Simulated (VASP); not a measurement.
# SrAlGe (P-6m2) in VASP: further runs

Runs on SrAlGe. Level: r2SCAN. Tasks: single point.

All numbers are computed with VASP 6.6.1; they aren't measurements. Logs are shortened: lines on timing, memory, paths and dates and some standing lists are left out, and cuts for length are marked.

## (1) The cell of the first run

Symmetry: P-6m2, No. 187, hexagonal system. The conventional cell has a = 4.297 Å, b = 4.297 Å, c = 4.779 Å, α = 90.00°, β = 90.00°, γ = 120.00°. Within 4.5 Å of Sr (site symmetry -6m2) lie 6 Al at 3.44 Å and 6 Ge at 3.44 Å and 6 Sr at 4.30 Å. Within 3.3 Å of Al (site symmetry -6m2) lie 3 Ge at 2.48 Å. Within 3.3 Å of Ge (site symmetry -6m2) lie 3 Al at 2.48 Å.

## (2) Single point, r2SCAN

Input file POSCAR:

```
SrAlGe
1.0
    4.2965194819      0.0000000000      0.0000000000
   -2.1482597410      3.7208950192      0.0000000000
    0.0000000000      0.0000000000      4.7790221900
Sr Al Ge
1 1 1
Direct
    0.0000000000      0.0000000000      0.0000000000
    0.6666666667      0.3333333333      0.5000000000
    0.3333333333      0.6666666667      0.5000000000
```

Input file INCAR.step1:

```
SYSTEM = SrAlGe
ALGO = Normal
EDIFF = 1E-4
ENCUT = 520
GGA = PE
ISMEAR = 0
LASPH = .True.
LCHARG = .False.
LREAL = .False.
LWAVE = .True.
NBANDS = 20
NELM = 100
PREC = Accurate
SIGMA = 0.1
```

Input file INCAR.step2:

```
SYSTEM = SrAlGe
ALGO = Normal
EDIFF = 1E-6
ENCUT = 520
ISIF = 2
ISMEAR = 0
ISTART = 1
LASPH = .True.
LCHARG = .False.
LMIXTAU = .True.
LREAL = .False.
LWAVE = .False.
METAGGA = R2SCAN
NBANDS = 20
NELM = 100
PREC = Accurate
SIGMA = 0.1
```

Input file KPOINTS:

```
k-points
0
Gamma
  12 12 10
  0 0 0
```

Potentials or basis: VASP PAW PBE potentials, release 64 (Sr_sv, Al, Ge_d).

Command:

```
$ cat potpaw_PBE.64/Sr_sv/POTCAR potpaw_PBE.64/Al/POTCAR potpaw_PBE.64/Ge_d/POTCAR > POTCAR
$ cp INCAR.step1 INCAR
$ mpirun -np 1 vasp_std > vasp.out
$ cp INCAR.step2 INCAR
$ mpirun -np 1 vasp_std > vasp.out
```

OUTCAR:

```text
SYSTEM = SrAlGe
   EDIFF = 1E-6
   ENCUT = 520
   ISIF = 2
   ISMEAR = 0
   ISTART = 1
   LASPH = .True.
   LREAL = .False.
   METAGGA = R2SCAN
   NELM = 100
   PREC = Accurate

 ion  position               nearest neighbor table
   1  0.000  0.000  0.000-   2 3.44   3 3.44   2 3.44   3 3.44   2 3.44   2 3.44   3 3.44   3 3.44
                             2 3.44   2 3.44   3 3.44   3 3.44
   2  0.667  0.333  0.500-   3 2.48   3 2.48   3 2.48   1 3.44   1 3.44   1 3.44   1 3.44   1 3.44
                             1 3.44
   3  0.333  0.667  0.500-   2 2.48   2 2.48   2 2.48   1 3.44   1 3.44   1 3.44   1 3.44   1 3.44
                             1 3.44

  LATTYP: Found a hexagonal cell.
 ALAT       =     4.2965194819
 C/A-ratio  =     1.1123008310

  Lattice vectors:

 A1 = (   4.2965194819,   0.0000000000,   0.0000000000)
 A2 = (  -2.1482597410,   3.7208950192,   0.0000000000)
 A3 = (   0.0000000000,   0.0000000000,   4.7790221900)

Analysis of symmetry for initial positions (statically):
=====================================================================
 Subroutine PRICEL returns:
 Original cell was already a primitive cell.

 Routine SETGRP: Setting up the symmetry group for a
 hexagonal supercell.

 Subroutine GETGRP returns: Found 12 space group operations
 (whereof 12 operations were pure point group operations)
 out of a pool of 24 trial point group operations.

The static configuration has the point symmetry D_3h.

Analysis of symmetry for dynamics (positions and initial velocities):
=====================================================================
 Subroutine PRICEL returns:
 Original cell was already a primitive cell.

 Routine SETGRP: Setting up the symmetry group for a
 hexagonal supercell.

 Subroutine GETGRP returns: Found 12 space group operations
 (whereof 12 operations were pure point group operations)
 out of a pool of 24 trial point group operations.

The dynamic configuration has the point symmetry D_3h.

 Subroutine INISYM returns: Found 12 space group operations
 (whereof 12 operations are pure point group operations),
 and found     1 'primitive' translations

----------------------------------------------------------------------------------------

                                     Primitive cell

  volume of cell :      76.4017

  direct lattice vectors                    reciprocal lattice vectors
     4.296519482  0.000000000  0.000000000     0.232746530  0.134376272  0.000000000
    -2.148259741  3.720895019  0.000000000     0.000000000  0.268752543  0.000000000
     0.000000000  0.000000000  4.779022190     0.000000000  0.000000000  0.209247825

  length of vectors
     4.296519482  4.296519482  4.779022190     0.268752543  0.268752543  0.209247825

  position of ions in fractional coordinates (direct lattice)
     0.000000000  0.000000000  0.000000000
     0.666666667  0.333333333  0.500000000
     0.333333333  0.666666667  0.500000000

  ion indices of the primitive-cell ions
   primitive index   ion index
                 1           1
                 2           2
                 3           3

----------------------------------------------------------------------------------------

 KPOINTS: k-points

Automatic generation of k-mesh.
 Grid dimensions read from file:
 generate k-points for:   12   12   10

 Generating k-lattice:

  Cartesian coordinates                     Fractional coordinates (reciprocal lattice)
     0.019395544  0.011198023  0.000000000     0.083333333 -0.000000000  0.000000000
     0.000000000  0.022396045  0.000000000     0.000000000  0.083333333  0.000000000
     0.000000000  0.000000000  0.020924783     0.000000000  0.000000000  0.100000000

  Length of vectors
     0.022396045  0.022396045  0.020924783

  Shift w.r.t. Gamma in fractional coordinates (k-lattice)
     0.000000000  0.000000000  0.000000000

 Subroutine IBZKPT returns following result:
 ===========================================

 Found    114 irreducible k-points:

 Following reciprocal coordinates:
            Coordinates               Weight
  0.000000  0.000000  0.000000      1.000000
  0.083333 -0.000000  0.000000      6.000000
  0.166667 -0.000000  0.000000      6.000000
  0.250000 -0.000000  0.000000      6.000000
  0.333333 -0.000000  0.000000      6.000000
  0.416667 -0.000000  0.000000      6.000000
[... 16 lines left out ...]
  0.250000 -0.000000  0.100000     12.000000
  0.333333 -0.000000  0.100000     12.000000
 [... further k-points ...]
   k-points           NKPTS =    114   k-points in BZ     NKDIM =    114   number of bands    NBANDS=     20
   number of dos      NEDOS =    301   number of ions     NIONS =      3
   total plane-waves  NPLWV =  36864
   dimension x,y,z NGX =    32 NGY =   32 NGZ =   36
   dimension x,y,z NGXF=    64 NGYF=   64 NGZF=   72
   ions per type =               1   1   1
   NGX,Y,Z   is equivalent  to a cutoff of  12.38, 12.38, 12.52 a.u.
   NGXF,Y,Z  is equivalent  to a cutoff of  24.76, 24.76, 25.05 a.u.
 SYSTEM =  SrAlGe
   PREC   = accura    normal or accurate (medium, high low for compatibility)
   ISTART =      1    job   : 0-new  1-cont  2-samecut
   ICHARG =      0    charge: 1-file 2-atom 10-const
   ISPIN  =      1    spin polarized calculation?
   LNONCOLLINEAR =      F non collinear calculations
   LSORBIT =      F    spin-orbit coupling
   LASPH  =      T    aspherical Exc in radial PAW
   ENCUT  =  520.0 eV  38.22 Ry    6.18 a.u.   7.99  7.99  8.89*2*pi/ulx,y,z
   NELM   =    100;   NELMIN=  2; NELMDL=  0     # of ELM steps
   EDIFF  = 0.1E-05   stopping-criterion for ELM
   LREAL  =      F    real-space projection
   EDIFFG = 0.1E-04   stopping-criterion for IOM
   NSW    =      0    number of steps for IOM
   IBRION =     -1    ionic relax: 0-MD 1-quasi-New 2-CG
   NFREE  =      0    steps in history (QN), initial steepest desc. (CG)
   ISIF   =      2    stress and relaxation
   ISYM   =      2    0-nonsym 1-usesym 2-fastsym
   POTIM  = 0.5000    time-step for ionic-motion
   TEBEG  =    0.0;   TEEND  =   0.0 temperature during run
   PSTRESS=    0.0 pullay stress
   NELECT =      27.0000    total number of electrons
   NUPDOWN=      -1.0000    fix difference up-down
   EMIN   =  10.00;   EMAX   =-10.00  energy-range for DOS
   EFERMI =   0.00;   METHOD = LEGACY
   ISMEAR =     0;   SIGMA  =   0.10  broadening in eV -4-tet -1-fermi 0-gaus
   EFERMI_NEDOS =   21; number of points for ismear=-14 and -15
   IALGO  =     38    algorithm
   IMIX   =      4    mixing-type and parameters
     AMIX     =   0.40;   BMIX     =  1.00
     AMIX_MAG =   1.60;   BMIX_MAG =  1.00
  volume/ion in A,a.u.               =      25.47       171.86
  Fermi-wavevector in a.u.,A,eV,Ry     =   1.157431  2.187227 18.226988  1.339646
  Thomas-Fermi vector in A             =   2.294042
   LORBIT       =      0    0 simple, 1 ext, 2 COOP (PROOUT), +10 PAW based schemes
   METAGGA = R2SCAN    functional components
   LHFCALC =     F    Hartree Fock is set to
   AEXX    =    0.0000 exact exchange contribution
   IVDW    =     0    specifies the selected vdW correction
   LEPSILON=     F    determine dielectric tensor
   LRPA    =     F    only Hartree local field effects (RPA)
 non-spin polarized calculation
 Gauss-broadening in eV      SIGMA  =   0.10
  energy-cutoff  :      520.00
  volume of cell :       76.40
 maximum number of plane-waves:      2082
 NGX is ok and might be reduce to    32
   NGX = 15   NGY = 15   NGZ = 17

 number of electron      26.9999997 magnetization

 Free energy of the ion-electron system (eV)
  ---------------------------------------------------
  ext. energy  EPLUGINS =         0.00000000
  ---------------------------------------------------
  free energy    TOTEN  =       -37.38773807 eV

  energy without entropy =      -37.38129664  energy(sigma->0) =      -37.38451735

 E-fermi :   4.5813     XC(G=0):  -9.9680

 val. band max:        4.5729860975   @ k =   0.3333   0.2500   0.1000
 cond. band min:       4.5819264675   @ k =   0.2500  -0.0000   0.0000
 fundamental gap:      0.0089403700
 Fermi energy:         4.5812558109

 k-point     1 :       0.0000    0.0000    0.0000
  band No.  band energies     occupation
      1     -32.4686      2.00000
      2     -20.5354      2.00000
      3     -20.5354      2.00000
      4     -20.4958      2.00000
      5     -20.4904      2.00000
      6     -20.4904      2.00000
[... 12 lines left out ...]
     19       9.0053      0.00000
     20       9.4472      0.00000

 k-point     2 :       0.0833   -0.0000    0.0000
  band No.  band energies     occupation
      1     -32.4679      2.00000
      2     -20.5354      2.00000
      3     -20.5351      2.00000
      4     -20.4956      2.00000
      5     -20.4906      2.00000
      6     -20.4904      2.00000
[... 12 lines left out ...]
     19       8.9151      0.00000
     20       9.3500      0.00000

 k-point     3 :       0.1667   -0.0000    0.0000
  band No.  band energies     occupation
      1     -32.4661      2.00000
      2     -20.5355      2.00000
      3     -20.5344      2.00000
      4     -20.4951      2.00000
      5     -20.4909      2.00000
      6     -20.4905      2.00000
[... 12 lines left out ...]
     19       8.6369      0.00000
     20       9.1284      0.00000

 k-point     4 :       0.2500   -0.0000    0.0000
  band No.  band energies     occupation
      1     -32.4637      2.00000
      2     -20.5356      2.00000
      3     -20.5334      2.00000
      4     -20.4945      2.00000
      5     -20.4914      2.00000
      6     -20.4906      2.00000
[... 12 lines left out ...]
     19       8.4763      0.00000
     20       9.2626      0.00000

 k-point     5 :       0.3333   -0.0000    0.0000
  band No.  band energies     occupation
      1     -32.4612      2.00000
      2     -20.5358      2.00000
      3     -20.5323      2.00000
      4     -20.4938      2.00000
      5     -20.4919      2.00000
      6     -20.4907      2.00000
[... 12 lines left out ...]
     19       9.1522      0.00000
     20      10.4023      0.00000

 k-point     6 :       0.4167   -0.0000    0.0000
  band No.  band energies     occupation
      1     -32.4594      2.00000
      2     -20.5359      2.00000
      3     -20.5316      2.00000
      4     -20.4933      2.00000
      5     -20.4923      2.00000
      6     -20.4908      2.00000
[... 12 lines left out ...]
     19       9.7616      0.00000
     20      10.6701      0.00000

 k-point     7 :       0.5000   -0.0000    0.0000
  band No.  band energies     occupation
      1     -32.4588      2.00000
      2     -20.5359      2.00000
      3     -20.5313      2.00000
      4     -20.4931      2.00000
      5     -20.4924      2.00000
      6     -20.4908      2.00000
[... 12 lines left out ...]
     19      10.0335      0.00000
     20      10.3667      0.00000
[... 277 lines left out ...]
 k-point    20 :       0.0000    0.0000    0.1000
  band No.  band energies     occupation
      1     -32.4684      2.00000
      2     -20.5354      2.00000
      3     -20.5354      2.00000
      4     -20.4957      2.00000
      5     -20.4905      2.00000
      6     -20.4904      2.00000
[... 12 lines left out ...]
     19       9.0370      0.00000
     20       9.5250      0.00000

 k-point    21 :       0.0833   -0.0000    0.1000
  band No.  band energies     occupation
      1     -32.4678      2.00000
      2     -20.5354      2.00000
      3     -20.5351      2.00000
      4     -20.4955      2.00000
      5     -20.4906      2.00000
      6     -20.4905      2.00000
[... 12 lines left out ...]
     19       9.1005      0.00000
     20       9.2870      0.00000

 k-point    22 :       0.1667   -0.0000    0.1000
  band No.  band energies     occupation
      1     -32.4660      2.00000
      2     -20.5355      2.00000
      3     -20.5344      2.00000
      4     -20.4951      2.00000
      5     -20.4909      2.00000
      6     -20.4906      2.00000
[... 12 lines left out ...]
     19       9.0604      0.00000
     20       9.2323      0.00000

 k-point    23 :       0.2500   -0.0000    0.1000
  band No.  band energies     occupation
      1     -32.4636      2.00000
      2     -20.5356      2.00000
      3     -20.5333      2.00000
      4     -20.4944      2.00000
      5     -20.4914      2.00000
      6     -20.4907      2.00000
[... 12 lines left out ...]
     19       9.0296      0.00000
     20       9.2580      0.00000

 k-point    24 :       0.3333   -0.0000    0.1000
  band No.  band energies     occupation
      1     -32.4611      2.00000
      2     -20.5358      2.00000
      3     -20.5323      2.00000
      4     -20.4937      2.00000
      5     -20.4919      2.00000
      6     -20.4908      2.00000
[... 12 lines left out ...]
     19       9.3461      0.00000
     20      10.2054      0.00000

 [... further k-points ...]

------------------------ aborting loop because EDIFF is reached ----------------------------------------

  FORCE on cell =-STRESS in cart. coord.  units (eV):
  Direction    XX          YY          ZZ          XY          YZ          ZX
  --------------------------------------------------------------------------------------
  -------------------------------------------------------------------------------------
  Total       -0.0267487     -0.0267487     -0.0074132      0.0000000      0.0000000      0.0000000
  in kB       -0.5609325     -0.5609325     -0.1554569      0.0000000      0.0000000      0.0000000
  external PRESSURE =      -0.4257740 kB  Pullay stress =       0.0000000 kB

 VOLUME and BASIS-vectors are now :
 -----------------------------------------------------------------------------
  energy-cutoff  :      520.00
  volume of cell :       76.40
      direct lattice vectors                 reciprocal lattice vectors
     4.296519482  0.000000000  0.000000000     0.232746530  0.134376272  0.000000000
    -2.148259741  3.720895019  0.000000000     0.000000000  0.268752543  0.000000000
     0.000000000  0.000000000  4.779022190     0.000000000  0.000000000  0.209247825

 POSITION                                       TOTAL-FORCE (eV/Angst)
 -----------------------------------------------------------------------------------
      0.00000      0.00000      0.00000         0.000000      0.000000      0.000000
      2.14826      1.24030      2.38951        -0.000000      0.000000      0.000000
     -0.00000      2.48060      2.38951         0.000000      0.000000      0.000000
 -----------------------------------------------------------------------------------
    total drift:                                0.000002     -0.000001     -0.000000

  FREE ENERGIE OF THE ION-ELECTRON SYSTEM (eV)
  ---------------------------------------------------
  free  energy   TOTEN  =       -37.3877380700 eV

  energy  without entropy=      -37.3812966377  energy(sigma->0) =      -37.38451735
```

It took 17 min on 1 thread of AMD EPYC, shared host; peak memory 0.31 GiB.

What came out:

- Free energy: -37.3877 eV
- Pressure: 0.0 GPa
- Band gap on the k mesh: zero (an odd number of electrons rules out a gap without spin polarisation)

Caveat: the PAW data sets were made with another functional, which shifts forces and pressure a little.

## (3) Single point, r2SCAN

POSCAR is that of step 2.

Input file INCAR.step1:

```
PREC     = Accurate       # precision mode
ENCUT    = 520            # plane-wave cutoff, eV
ISMEAR   = 0              # smearing method
SIGMA    = 0.1            # smearing width, eV
LREAL    = False          # projectors in reciprocal space
LASPH    = True           # aspherical terms in the spheres
NELM     = 100            # most SCF steps
NBANDS   = 20             # bands
GGA      = PE             # functional
ALGO     = Normal         # electronic algorithm
EDIFF    = 1E-4           # SCF threshold, eV
LWAVE    = True           # write WAVECAR
LCHARG   = False          # write CHGCAR
```

Input file INCAR.step2:

```
PREC     = Accurate       # precision mode
ENCUT    = 520            # plane-wave cutoff, eV
EDIFF    = 1E-7           # SCF threshold, eV
ISMEAR   = 0              # smearing method
SIGMA    = 0.1            # smearing width, eV
LREAL    = False          # projectors in reciprocal space
LASPH    = True           # aspherical terms in the spheres
NELM     = 100            # most SCF steps
ALGO     = Normal         # electronic algorithm
ISIF     = 2              # what is computed and relaxed
LWAVE    = False          # write WAVECAR
LCHARG   = False          # write CHGCAR
METAGGA  = R2SCAN         # meta-GGA
LMIXTAU  = True         
NBANDS   = 20             # bands
ISTART   = 1
```

Input file KPOINTS:

```
Automatic mesh
0
Gamma
  12 12 10
```

Potentials or basis: VASP PAW PBE potentials, release 64 (Sr_sv, Al, Ge_d).

Command:

```
$ cat potpaw_PBE.64/Sr_sv/POTCAR potpaw_PBE.64/Al/POTCAR potpaw_PBE.64/Ge_d/POTCAR > POTCAR
$ cp INCAR.step1 INCAR
$ mpirun -np 1 vasp_std > vasp.out
$ cp INCAR.step2 INCAR
$ mpirun -np 1 vasp_std > vasp.out
```

Wall time 21 min (1 thread of AMD EPYC, shared host); peak memory 0.31 GiB.

The run converged. Its results:

- Free energy: -37.3877 eV
- Pressure: 0.0 GPa
- Band gap on the k mesh: zero (an odd number of electrons rules out a gap without spin polarisation)

Levels at points of the mesh, in eV from the Fermi level:
| k point | band 12 | band 13 | band 14 | band 15 | band 16 | band 17 |
| --- | --- | --- | --- | --- | --- | --- |
| (0.00, 0.00, 0.00) | -1.56 | -1.56 | -0.59 | 0.71 | 2.70 | 2.70 |
| (0.50, 0.00, 0.00) | -2.50 | -1.68 | -0.57 | 1.42 | 2.95 | 3.31 |
| (0.00, 0.00, 0.50) | -1.23 | -1.23 | 0.87 | 1.50 | 1.50 | 2.79 |
| (0.50, 0.00, 0.50) | -2.82 | -2.15 | -1.34 | 0.85 | 4.02 | 5.38 |

Caveat: the PAW data sets were made with another functional, which shifts forces and pressure a little.

## (4) Single point, r2SCAN

Input file POSCAR:

```
SrAlGe
1.0
    4.2965194819      0.0000000000      0.0000000000
   -2.1482597410      3.7208950192      0.0000000000
    0.0000000000      0.0000000000      4.7790221900
Sr Al Ge
1 1 1
Direct
    0.0000000000      0.0000000000      0.0000000000
    0.6666666700      0.3333333300      0.5000000000
    0.3333333300      0.6666666700      0.5000000000
```

Input file INCAR.step1:

```
ALGO = Normal ; EDIFF = 1E-4
ENCUT = 520 ; GGA = PE
ISMEAR = 0 ; LASPH = T
LCHARG = F ; LREAL = F
LWAVE = T ; NBANDS = 20
NELM = 100 ; PREC = Accurate
SIGMA = 0.1
```

Input file INCAR.step2:

```
ALGO = Normal ; EDIFF = 1E-6
ENCUT = 520 ; ISIF = 2
ISMEAR = 0 ; ISTART = 1
LASPH = T ; LCHARG = F
LMIXTAU = T ; LREAL = F
LWAVE = F ; METAGGA = R2SCAN
NBANDS = 20 ; NELM = 100
PREC = Accurate ; SIGMA = 0.1
```

Input file KPOINTS:

```
k-points
0
Gamma
  6 6 4
```

Command:

```
$ cat potpaw_PBE.64/Sr_sv/POTCAR potpaw_PBE.64/Al/POTCAR potpaw_PBE.64/Ge_d/POTCAR > POTCAR
$ cp INCAR.step1 INCAR
$ mpirun -np 1 vasp_std > vasp.out
$ cp INCAR.step2 INCAR
$ mpirun -np 1 vasp_std > vasp.out
```

Run time: 3.5 min. Hardware: 1 thread of AMD EPYC, shared host; peak memory 0.18 GiB.

It converged, with:

```yaml
Free_energy: -37.3982 eV
Pressure: 0.0 GPa
Band_gap_on_the_k_mesh: zero (an odd number of electrons rules out a gap without spin polarisation)
```

Levels at points of the mesh, in eV from the Fermi level:
| k point | band 11 | band 12 | band 13 | band 14 | band 15 | band 16 |
| --- | --- | --- | --- | --- | --- | --- |
| (0.00, 0.00, 0.00) | -1.94 | -1.42 | -1.42 | -0.46 | 0.84 | 2.84 |
| (0.50, 0.00, 0.00) | -6.36 | -2.36 | -1.55 | -0.44 | 1.56 | 3.08 |
| (0.00, 0.00, 0.50) | -4.36 | -1.08 | -1.08 | 1.01 | 1.64 | 1.64 |
| (0.50, 0.00, 0.50) | -5.91 | -2.68 | -2.02 | -1.22 | 0.99 | 4.15 |

Caveat: the PAW data sets were made with another functional, which shifts forces and pressure a little.

The gap in the log of VASP goes by the Fermi energy; the results here count the filled bands.